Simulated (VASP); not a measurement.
# Si (I4/mmm) in VASP: notebook, part 2 of 2

VASP 6.6.1. The steps go on from the part before.

### 6 Single point, PBEsol

Contents of INCAR:

```
SYSTEM = Si
ALGO = Normal
EDIFF = 1E-6
ENCUT = 520
GGA = PS
ISIF = 2
ISMEAR = 0
LASPH = .TRUE.
LCHARG = .FALSE.
LREAL = .FALSE.
LWAVE = .FALSE.
NBANDS = 8
NELM = 80
PREC = Accurate
SIGMA = 0.15
```

Contents of KPOINTS:

```
k-points
0
G
  26 26 26
  0 0 0
```

Contents of POSCAR:

```
Si
1.0
   -1.6006697772      1.6006697772      1.3639820068
    1.6006697772     -1.6006697772      1.3639820068
    1.6006697772      1.6006697772     -1.3639820068
Si
1
Direct
    0.0000000000      0.0000000000      0.0000000000
```

Potentials or basis: VASP PAW PBE potentials, release 64 (Si).

The run is started by

```console
$ cat potpaw_PBE.64/Si/POTCAR > POTCAR
$ mpirun -np 1 vasp_std > vasp.out
```

OUTCAR:

```text
SYSTEM = Si
   EDIFF = 1E-6
   ENCUT = 520
   GGA = PS
   ISIF = 2
   ISMEAR = 0
   LASPH = .TRUE.
   LREAL = .FALSE.
   NELM = 80
   PREC = Accurate

 ion  position               nearest neighbor table
   1  0.000  0.000  0.000-

  LATTYP: Found a body centered tetragonal cell.
 ALAT       =     3.2013395544
 C/A-ratio  =     0.8521320426

  Lattice vectors:

 A1 = (  -1.6006697772,   1.6006697772,   1.3639820068)
 A2 = (   1.6006697772,  -1.6006697772,   1.3639820068)
 A3 = (   1.6006697772,   1.6006697772,  -1.3639820068)

Analysis of symmetry for initial positions (statically):
=====================================================================
 Subroutine PRICEL returns:
 Original cell was already a primitive cell.

 Routine SETGRP: Setting up the symmetry group for a
 body centered tetragonal supercell.

 Subroutine GETGRP returns: Found 16 space group operations
 (whereof 16 operations were pure point group operations)
 out of a pool of 16 trial point group operations.

The static configuration has the point symmetry D_4h.

Analysis of symmetry for dynamics (positions and initial velocities):
=====================================================================
 Subroutine PRICEL returns:
 Original cell was already a primitive cell.

 Routine SETGRP: Setting up the symmetry group for a
 body centered tetragonal supercell.

 Subroutine GETGRP returns: Found 16 space group operations
 (whereof 16 operations were pure point group operations)
 out of a pool of 16 trial point group operations.

The dynamic configuration has the point symmetry D_4h.

 Subroutine INISYM returns: Found 16 space group operations
 (whereof 16 operations are pure point group operations),
 and found     1 'primitive' translations

----------------------------------------------------------------------------------------

[... 111 lines left out ...]
  volume/ion in A,a.u.               =      13.98        94.33
  Fermi-wavevector in a.u.,A,eV,Ry     =   1.078791  2.038620 15.834335  1.163791
  Thomas-Fermi vector in A             =   2.214739
   LORBIT       =      0    0 simple, 1 ext, 2 COOP (PROOUT), +10 PAW based schemes
   GGA     = PS    functional components
   LHFCALC =     F    Hartree Fock is set to
   AEXX    =    0.0000 exact exchange contribution
   IVDW    =     0    specifies the selected vdW correction
   LEPSILON=     F    determine dielectric tensor
   LRPA    =     F    only Hartree local field effects (RPA)
 non-spin polarized calculation
 Gauss-broadening in eV      SIGMA  =   0.15
  energy-cutoff  :      520.00
  volume of cell :       13.98
 maximum number of plane-waves:       394
   NGX =  9   NGY =  9   NGZ =  9

 number of electron       4.0000000 magnetization

 Free energy of the ion-electron system (eV)
  ---------------------------------------------------
  ext. energy  EPLUGINS =         0.00000000
  ---------------------------------------------------
  free energy    TOTEN  =        -5.38795566 eV

  energy without entropy =       -5.38323888  energy(sigma->0) =       -5.38559727

 E-fermi :  10.4941     XC(G=0): -11.3802

 val. band max:       10.4857720624   @ k =   0.3077   0.2308   0.1538
 cond. band min:      10.4952268403   @ k =  -0.1923   0.4231   0.0385
 fundamental gap:      0.0094547779
 Fermi energy:        10.4940789848

 k-point     1 :       0.0000    0.0000    0.0000
  band No.  band energies     occupation
      1      -4.1996      2.00000
      2      20.7914      0.00000
      3      21.2847      0.00000
      4      21.2847      0.00000
      5      23.8062      0.00000
      6      24.3146      0.00000
      7      25.0242      0.00000
      8      25.0242      0.00000
[... 243 lines left out ...]
 k-point    24 :       0.3846    0.0385    0.0000
  band No.  band energies     occupation
      1       1.3457      2.00000
      2       7.3681      2.00000
      3      15.5343      0.00000
      4      16.5681      0.00000
      5      18.5616      0.00000
      6      20.4555      0.00000
      7      28.2381      0.00000
      8      34.3502      0.00000

 [... further k-points ...]

------------------------ aborting loop because EDIFF is reached ----------------------------------------

  FORCE on cell =-STRESS in cart. coord.  units (eV):
  Direction    XX          YY          ZZ          XY          YZ          ZX
  --------------------------------------------------------------------------------------
  -------------------------------------------------------------------------------------
  Total        0.1813133      0.1813133     -0.0714414      0.0000000      0.0000000      0.0000000
  in kB       20.7810855     20.7810855     -8.1881950      0.0000000      0.0000000      0.0000000
  external PRESSURE =      11.1246587 kB  Pullay stress =       0.0000000 kB

 VOLUME and BASIS-vectors are now :
 -----------------------------------------------------------------------------
  energy-cutoff  :      520.00
  volume of cell :       13.98
      direct lattice vectors                 reciprocal lattice vectors
    -1.600669777  1.600669777  1.363982007     0.000000000  0.312369239  0.366573751
     1.600669777 -1.600669777  1.363982007     0.312369239  0.000000000  0.366573751
     1.600669777  1.600669777 -1.363982007     0.312369239  0.312369239  0.000000000

 POSITION                                       TOTAL-FORCE (eV/Angst)
 -----------------------------------------------------------------------------------
      0.00000      0.00000      0.00000         0.000000      0.000000      0.000000
 -----------------------------------------------------------------------------------
    total drift:                                0.000000      0.000000      0.000000

  FREE ENERGIE OF THE ION-ELECTRON SYSTEM (eV)
  ---------------------------------------------------
  free  energy   TOTEN  =        -5.3879556634 eV

  energy  without entropy=       -5.3832388775  energy(sigma->0) =       -5.38559727
```

It took 33 s on 1 thread of Intel Xeon 6975P-C (Granite Rapids), shared host; peak memory 0.22 GiB.

Results:

```
Free energy            : -5.3880 eV
Pressure               : 1.1 GPa
Band gap on the k mesh : zero (bands 2 and 3 overlap by 14.31 eV)
```

Stress tensor (GPa, compression positive):
```
 2.08  0.00  0.00
 0.00  2.08  0.00
 0.00  0.00 -0.82
```

Caveat: the PAW data sets were made with another functional, which shifts forces and pressure a little.

### 7 Single point, PBEsol

Contents of INCAR:

```
  PREC = Accurate
  ENCUT = 520
  EDIFF = 1E-6
  ISMEAR = 0
  SIGMA = 0.15
  LREAL = F
  LASPH = T
  NELM = 60
  ALGO = Normal
  ISIF = 2
  LWAVE = F
  LCHARG = F
  GGA = PS
  NBANDS = 8
```

Contents of KPOINTS:

```
Automatic mesh
0
Gamma
  26 26 26
```

Contents of POSCAR:

```
Si
1.0
   -1.7525409815      1.7525409815      1.1378257724
    1.7525409815     -1.7525409815      1.1378257724
    1.7525409815      1.7525409815     -1.1378257724
Si
1
Direct
    0.0000000000      0.0000000000      0.0000000000
```

The run is started by

```console
$ cat potpaw_PBE.64/Si/POTCAR > POTCAR
$ mpirun -np 1 vasp_std > vasp.out
```

Run time: 36 s. Hardware: 1 thread of Intel Xeon 6975P-C (Granite Rapids), shared host; peak memory 0.22 GiB.

Results (log left out):

```
Free energy            : -5.2286 eV
Pressure               : 9.3 GPa
Band gap on the k mesh : zero (bands 2 and 3 overlap by 11.83 eV)
```

Stress tensor (GPa, compression positive):
```
-2.17  0.00  0.00
 0.00 -2.17  0.00
 0.00  0.00 32.35
```

Levels at points of the mesh, in eV from the Fermi level:
```tsv
k point	band 1	band 2	band 3	band 4	band 5
(0.00, 0.00, 0.00)	-14.83	6.92	6.92	6.95	9.54
(0.50, 0.00, 0.00)	-5.95	-4.35	4.94	5.47	5.65
(0.50, 0.50, 0.00)	-10.05	-7.84	10.30	10.98	14.08
(0.50, 0.50, 0.50)	-4.78	-3.95	-3.95	0.35	11.30
```

Caveat: the stress differs along the axes, from -2 to 32 GPa; the PAW data sets were made with another functional, which shifts forces and pressure a little.

### 8 The runs side by side

| cell | gap on the mesh (eV) | pressure (GPa) |
| --- | --- | --- |
| a = 2.702 Å, angles 101.1, 101.1, 128.0°, 1 atom | none | 5.3 |
| a = 2.675 Å, angles 102.6, 102.6, 124.3°, 1 atom | none | 2.2 |
| a = 2.636 Å, angles 106.6, 106.6, 115.5°, 1 atom | none | 1.5 |
| a = 2.663 Å, angles 103.5, 103.5, 122.3°, 1 atom | none | 1.4 |
| a = 2.643 Å, angles 105.4, 105.4, 117.9°, 1 atom | none | 1.1 |
| a = 2.727 Å, angles 100.0, 100.0, 130.7°, 1 atom | none | 9.3 |

Alike in all rows: task single point; level PBEsol; potentials or basis VASP PAW PBE potentials, release 64 (Si); no spin polarisation; k mesh 26 × 26 × 26; cutoff (eV) 520; smearing gaussian 0.15 eV.

Caveats: the PAW data sets were made with another functional, which shifts forces and pressure a little; the stress differs along the axes, from -1 to 19 GPa (at least some runs); the stress differs along the axes, from 0 to 7 GPa (at least some runs); the stress differs along the axes, from -2 to 32 GPa (at least some runs).

Absolute energies hang on the potentials; compare differences alone.
